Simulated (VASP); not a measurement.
# MgPd (Pm-3m) in VASP: further runs

One crystal, MgPd, is run at these levels: LDA; tasks: single point.

Program: VASP 6.6.1. These are calculated values, not measurements. Logs are shortened: lines on timing, memory, paths and dates and some standing lists are left out, and cuts for length are marked.

## 1. The crystal as given

Symmetry: Pm-3m, No. 221, cubic system. The conventional cell has a = 3.160 Å, b = 3.160 Å, c = 3.160 Å, α = 90.00°, β = 90.00°, γ = 90.00°. Around Mg (site symmetry m-3m) lie 8 Pd at 2.74 Å. Around Pd (site symmetry m-3m) lie 8 Mg at 2.74 Å.

## 2. Single point, LDA, non-collinear spin, zero start, spin-orbit coupling

The input, INCAR:

```
SYSTEM = MgPd
ALGO = Normal ; EDIFF = 1E-7
ENCUT = 520 ; GGA = CA
GGA_COMPAT = .False. ; ISIF = 2
ISMEAR = -1 ; LASPH = .True.
LCHARG = .False. ; LMAXMIX = 4
LORBIT = 11 ; LORBMOM = .True.
LREAL = .False. ; LSORBIT = .True.
LWAVE = .False. ; MAGMOM = 0 0 0 0 0 0
NBANDS = 24 ; NELM = 150
PREC = Accurate ; SIGMA = 0.05
```

The input, KPOINTS:

```
k-points
0
Gamma
  7 7 7
  0 0 0
```

The input, POSCAR:

```
MgPd
1.0
    3.1600000000      0.0000000000      0.0000000000
    0.0000000000      3.1600000000      0.0000000000
    0.0000000000      0.0000000000      3.1600000000
Mg Pd
1 1
Direct
    0.0000000000      0.0000000000      0.0000000000
    0.5000000000      0.5000000000      0.5000000000
```

Potentials or basis: VASP PAW LDA potentials, release 64 (Mg, Pd).

On the command line:

```sh
cat potpaw_LDA.64/Mg/POTCAR potpaw_LDA.64/Pd/POTCAR > POTCAR
mpirun -np 1 vasp_ncl > vasp.out
```

OUTCAR:

```text
SYSTEM = MgPd
   EDIFF = 1E-7
   ENCUT = 520
   GGA = CA
   ISIF = 2
   ISMEAR = -1
   LASPH = .True.
   LORBIT = 11
   LREAL = .False.
   LSORBIT = .True.
   NELM = 150
   PREC = Accurate

 ion  position               nearest neighbor table
   1  0.000  0.000  0.000-   2 2.74   2 2.74   2 2.74   2 2.74   2 2.74   2 2.74   2 2.74   2 2.74

   2  0.500  0.500  0.500-   1 2.74   1 2.74   1 2.74   1 2.74   1 2.74   1 2.74   1 2.74   1 2.74

  LATTYP: Found a simple cubic cell.
 ALAT       =     3.1600000000

  Lattice vectors:

 A1 = (   3.1600000000,   0.0000000000,   0.0000000000)
 A2 = (   0.0000000000,   3.1600000000,   0.0000000000)
 A3 = (   0.0000000000,   0.0000000000,   3.1600000000)

Analysis of symmetry for initial positions (statically):
=====================================================================
 Subroutine PRICEL returns:
 Original cell was already a primitive cell.

 Routine SETGRP: Setting up the symmetry group for a
 simple cubic supercell.

 Subroutine GETGRP returns: Found 48 space group operations
 (whereof 48 operations were pure point group operations)
 out of a pool of 48 trial point group operations.

The static configuration has the point symmetry O_h .

Analysis of symmetry for dynamics (positions and initial velocities):
=====================================================================
 Subroutine PRICEL returns:
 Original cell was already a primitive cell.

 Routine SETGRP: Setting up the symmetry group for a
 simple cubic supercell.

 Subroutine GETGRP returns: Found 48 space group operations
 (whereof 48 operations were pure point group operations)
 out of a pool of 48 trial point group operations.

The dynamic configuration has the point symmetry O_h .

Analysis of structural, dynamic, and magnetic symmetry:
=====================================================================
 Subroutine PRICEL returns:
 Original cell was already a primitive cell.

 Routine SETGRP: Setting up the symmetry group for a
 simple cubic supercell.

 Subroutine GETGRP returns: Found 48 space group operations
 (whereof 48 operations were pure point group operations)
 out of a pool of 48 trial point group operations.

The overall configuration has the point symmetry O_h .

 Subroutine INISYM returns: Found 48 space group operations
 (whereof 48 operations are pure point group operations),
 and found     1 'primitive' translations

----------------------------------------------------------------------------------------

                                     Primitive cell

  volume of cell :      31.5545

  direct lattice vectors                    reciprocal lattice vectors
     3.160000000  0.000000000  0.000000000     0.316455696  0.000000000  0.000000000
     0.000000000  3.160000000  0.000000000     0.000000000  0.316455696  0.000000000
     0.000000000  0.000000000  3.160000000     0.000000000  0.000000000  0.316455696

  length of vectors
     3.160000000  3.160000000  3.160000000     0.316455696  0.316455696  0.316455696

  position of ions in fractional coordinates (direct lattice)
     0.000000000  0.000000000  0.000000000
     0.500000000  0.500000000  0.500000000

  ion indices of the primitive-cell ions
   primitive index   ion index
                 1           1
                 2           2

----------------------------------------------------------------------------------------

 KPOINTS: k-points

Automatic generation of k-mesh.
 Grid dimensions read from file:
 generate k-points for:    7    7    7

 Generating k-lattice:

  Cartesian coordinates                     Fractional coordinates (reciprocal lattice)
[... 91 lines left out ...]

 number of electron      12.0000001 magnetization       0.0000000     -0.0000000     -0.0000000

 number of electron      12.0000002 magnetization      -0.0000000     -0.0000000     -0.0000000

 number of electron      12.0000002 magnetization       0.0000000      0.0000000      0.0000000

 Free energy of the ion-electron system (eV)
  ---------------------------------------------------
  ext. energy  EPLUGINS =         0.00000000
  ---------------------------------------------------
  free energy    TOTEN  =        -9.88031989 eV

  energy without entropy =       -9.87198377  energy(sigma->0) =       -9.87615183

 E-fermi :   6.7954     XC(G=0): -11.5103

 val. band max:        6.7110426274   @ k =   0.4286   0.1429   0.0000
 cond. band min:       6.8755295093   @ k =   0.4286   0.4286   0.0000
 fundamental gap:      0.1644868819
 Fermi energy:         6.7954450427

 k-point     1 :       0.0000    0.0000    0.0000
  band No.  band energies     occupation
      1      -1.0679      1.00000
      2      -1.0679      1.00000
      3       2.5037      1.00000
      4       2.5037      1.00000
      5       2.5037      1.00000
      6       2.5037      1.00000
[... 529 lines left out ...]
     23      14.4390      0.00000
     24      14.4390      0.00000

------------------------ aborting loop because EDIFF is reached ----------------------------------------

  FORCE on cell =-STRESS in cart. coord.  units (eV):
  Direction    XX          YY          ZZ          XY          YZ          ZX
  --------------------------------------------------------------------------------------
  -------------------------------------------------------------------------------------
  Total       -1.1321906     -1.1321906     -1.1321906     -0.0000000      0.0000000     -0.0000000
  in kB      -57.4868965    -57.4868965    -57.4868965     -0.0000000      0.0000000     -0.0000000
  external PRESSURE =     -57.4868965 kB  Pullay stress =       0.0000000 kB

 VOLUME and BASIS-vectors are now :
 -----------------------------------------------------------------------------
  energy-cutoff  :      520.00
  volume of cell :       31.55
      direct lattice vectors                 reciprocal lattice vectors
     3.160000000  0.000000000  0.000000000     0.316455696  0.000000000  0.000000000
     0.000000000  3.160000000  0.000000000     0.000000000  0.316455696  0.000000000
     0.000000000  0.000000000  3.160000000     0.000000000  0.000000000  0.316455696

 POSITION                                       TOTAL-FORCE (eV/Angst)
 -----------------------------------------------------------------------------------
      0.00000      0.00000      0.00000         0.000000      0.000000      0.000000
      1.58000      1.58000      1.58000         0.000000      0.000000      0.000000
 -----------------------------------------------------------------------------------
    total drift:                                0.000000     -0.000000     -0.000000

  FREE ENERGIE OF THE ION-ELECTRON SYSTEM (eV)
  ---------------------------------------------------
  free  energy   TOTEN  =        -9.8803198854 eV

  energy  without entropy=       -9.8719837695  energy(sigma->0) =       -9.87615183

 orbital moment (x)

 # of ion     p       d       tot
 ----------------------------------------
  1        -0.000  -0.000  -0.000
  2         0.000   0.000   0.000
 ----------------------------------------
           -0.000   0.000  -0.000

 orbital moment (y)

 # of ion     p       d       tot
 ----------------------------------------
  1         0.000  -0.000   0.000
  2        -0.000  -0.000  -0.000
 ----------------------------------------
           -0.000  -0.000  -0.000

 orbital moment (z)

 # of ion     p       d       tot
 ----------------------------------------
  1         0.000  -0.000  -0.000
  2         0.000   0.000   0.000
 ----------------------------------------
            0.000  -0.000  -0.000

 Spin-Orbit-Coupling matrix elements

 Ion:    1  E_soc:     -0.0001198
 l=   1
     0.0000000    -0.0000198    -0.0000198
    -0.0000198     0.0000000    -0.0000198
    -0.0000198    -0.0000198     0.0000000
 l=   2
     0.0000000    -0.0000001     0.0000000    -0.0000001    -0.0000001
    -0.0000001     0.0000000    -0.0000001    -0.0000001    -0.0000000
     0.0000000    -0.0000001     0.0000000    -0.0000001     0.0000000
    -0.0000001    -0.0000001    -0.0000001     0.0000000    -0.0000000
    -0.0000001    -0.0000000     0.0000000    -0.0000000     0.0000000
 l=   3
     0.0000000     0.0000000     0.0000000     0.0000000     0.0000000     0.0000000     0.0000000
     0.0000000     0.0000000     0.0000000     0.0000000     0.0000000     0.0000000     0.0000000
     0.0000000     0.0000000     0.0000000     0.0000000     0.0000000     0.0000000     0.0000000
     0.0000000     0.0000000     0.0000000     0.0000000     0.0000000     0.0000000     0.0000000
     0.0000000     0.0000000     0.0000000     0.0000000     0.0000000     0.0000000     0.0000000
     0.0000000     0.0000000     0.0000000     0.0000000     0.0000000     0.0000000     0.0000000
     0.0000000     0.0000000     0.0000000     0.0000000     0.0000000     0.0000000     0.0000000

 Ion:    2  E_soc:     -0.0621572
 l=   1
     0.0000000    -0.0021354    -0.0021354
    -0.0021354     0.0000000    -0.0021354
    -0.0021354    -0.0021354     0.0000000
 l=   2
     0.0000000    -0.0013326     0.0000000    -0.0013326    -0.0068915
    -0.0013326     0.0000000    -0.0051686    -0.0013326    -0.0017229
     0.0000000    -0.0051686     0.0000000    -0.0051686     0.0000000
    -0.0013326    -0.0013326    -0.0051686     0.0000000    -0.0017229
    -0.0068915    -0.0017229     0.0000000    -0.0017229     0.0000000
 l=   3
     0.0000000     0.0000000     0.0000000     0.0000000     0.0000000     0.0000000     0.0000000
     0.0000000     0.0000000     0.0000000     0.0000000     0.0000000     0.0000000     0.0000000
     0.0000000     0.0000000     0.0000000     0.0000000     0.0000000     0.0000000     0.0000000
     0.0000000     0.0000000     0.0000000     0.0000000     0.0000000     0.0000000     0.0000000
     0.0000000     0.0000000     0.0000000     0.0000000     0.0000000     0.0000000     0.0000000
     0.0000000     0.0000000     0.0000000     0.0000000     0.0000000     0.0000000     0.0000000
     0.0000000     0.0000000     0.0000000     0.0000000     0.0000000     0.0000000     0.0000000

 total charge

# of ion       s       p       d       tot
------------------------------------------
    1        0.209   0.169   0.034   0.412
    2        0.503   0.382   8.606   9.491
--------------------------------------------------
tot          0.711   0.552   8.641   9.904

 magnetization (x)

# of ion       s       p       d       tot
------------------------------------------
    1        0.000  -0.000   0.000   0.000
    2        0.000   0.000   0.000   0.000
--------------------------------------------------
tot          0.000   0.000   0.000   0.000

 magnetization (y)

# of ion       s       p       d       tot
------------------------------------------
    1        0.000  -0.000   0.000   0.000
    2        0.000  -0.000  -0.000   0.000
--------------------------------------------------
tot          0.000  -0.000  -0.000   0.000

 magnetization (z)

# of ion       s       p       d       tot
------------------------------------------
    1        0.000  -0.000   0.000  -0.000
    2        0.000   0.000  -0.000   0.000
--------------------------------------------------
tot          0.000   0.000  -0.000   0.000
```

Wall time 13 s (1 thread of Intel Xeon Platinum 8488C (Sapphire Rapids), shared host); peak memory 0.17 GiB.

What came out:

* Free energy: -9.8803 eV
* Pressure: -5.7 GPa
* Net moment: 0.00 μB per cell
* Valence electrons inside the program's atomic spheres: Mg 0.41; Pd 9.49

Moments on the atoms (μB; x, y, z):
```
Mg  0.00 0.00 0.00
Pd  0.00 0.00 0.00
```

## 3. Single point, LDA, non-collinear spin, zero start, spin-orbit coupling

The input, INCAR:

```
SYSTEM = MgPd
ALGO = Normal ; EDIFF = 1E-6
ENCUT = 520 ; GGA_COMPAT = .FALSE.
ISIF = 2 ; ISMEAR = -1
LASPH = .TRUE. ; LCHARG = .TRUE.
LMAXMIX = 4 ; LORBIT = 11
LORBMOM = .TRUE. ; LREAL = .FALSE.
LSORBIT = .TRUE. ; LVHAR = .TRUE.
LWAVE = .FALSE. ; MAGMOM = 0 0 0 0 0 0
NBANDS = 24 ; NELM = 150
PREC = Accurate ; SIGMA = 0.05
```

The input, KPOINTS:

```
k-points
0
G
  7 7 7
  0 0 0
```

POSCAR is that of step 2.

Potentials or basis: VASP PAW LDA potentials, release 64 (Mg, Pd).

On the command line:

```sh
cat potpaw_LDA.64/Mg/POTCAR potpaw_LDA.64/Pd/POTCAR > POTCAR
mpirun -np 1 vasp_ncl > vasp.out
```

It took 14 s on 1 thread of Intel Xeon Platinum 8488C (Sapphire Rapids), shared host; peak memory 0.18 GiB.

It converged, with:

```yaml
Free_energy: -9.8803 eV
Pressure: -5.7 GPa
Net_moment: 0.00 μB per cell
Valence_electrons_inside_the_program's_atomic_spheres: Mg 0.41; Pd 9.49
```

Moments on the atoms (μB; x, y, z):
```
Mg  0.00 0.00 0.00
Pd  0.00 0.00 0.00
```
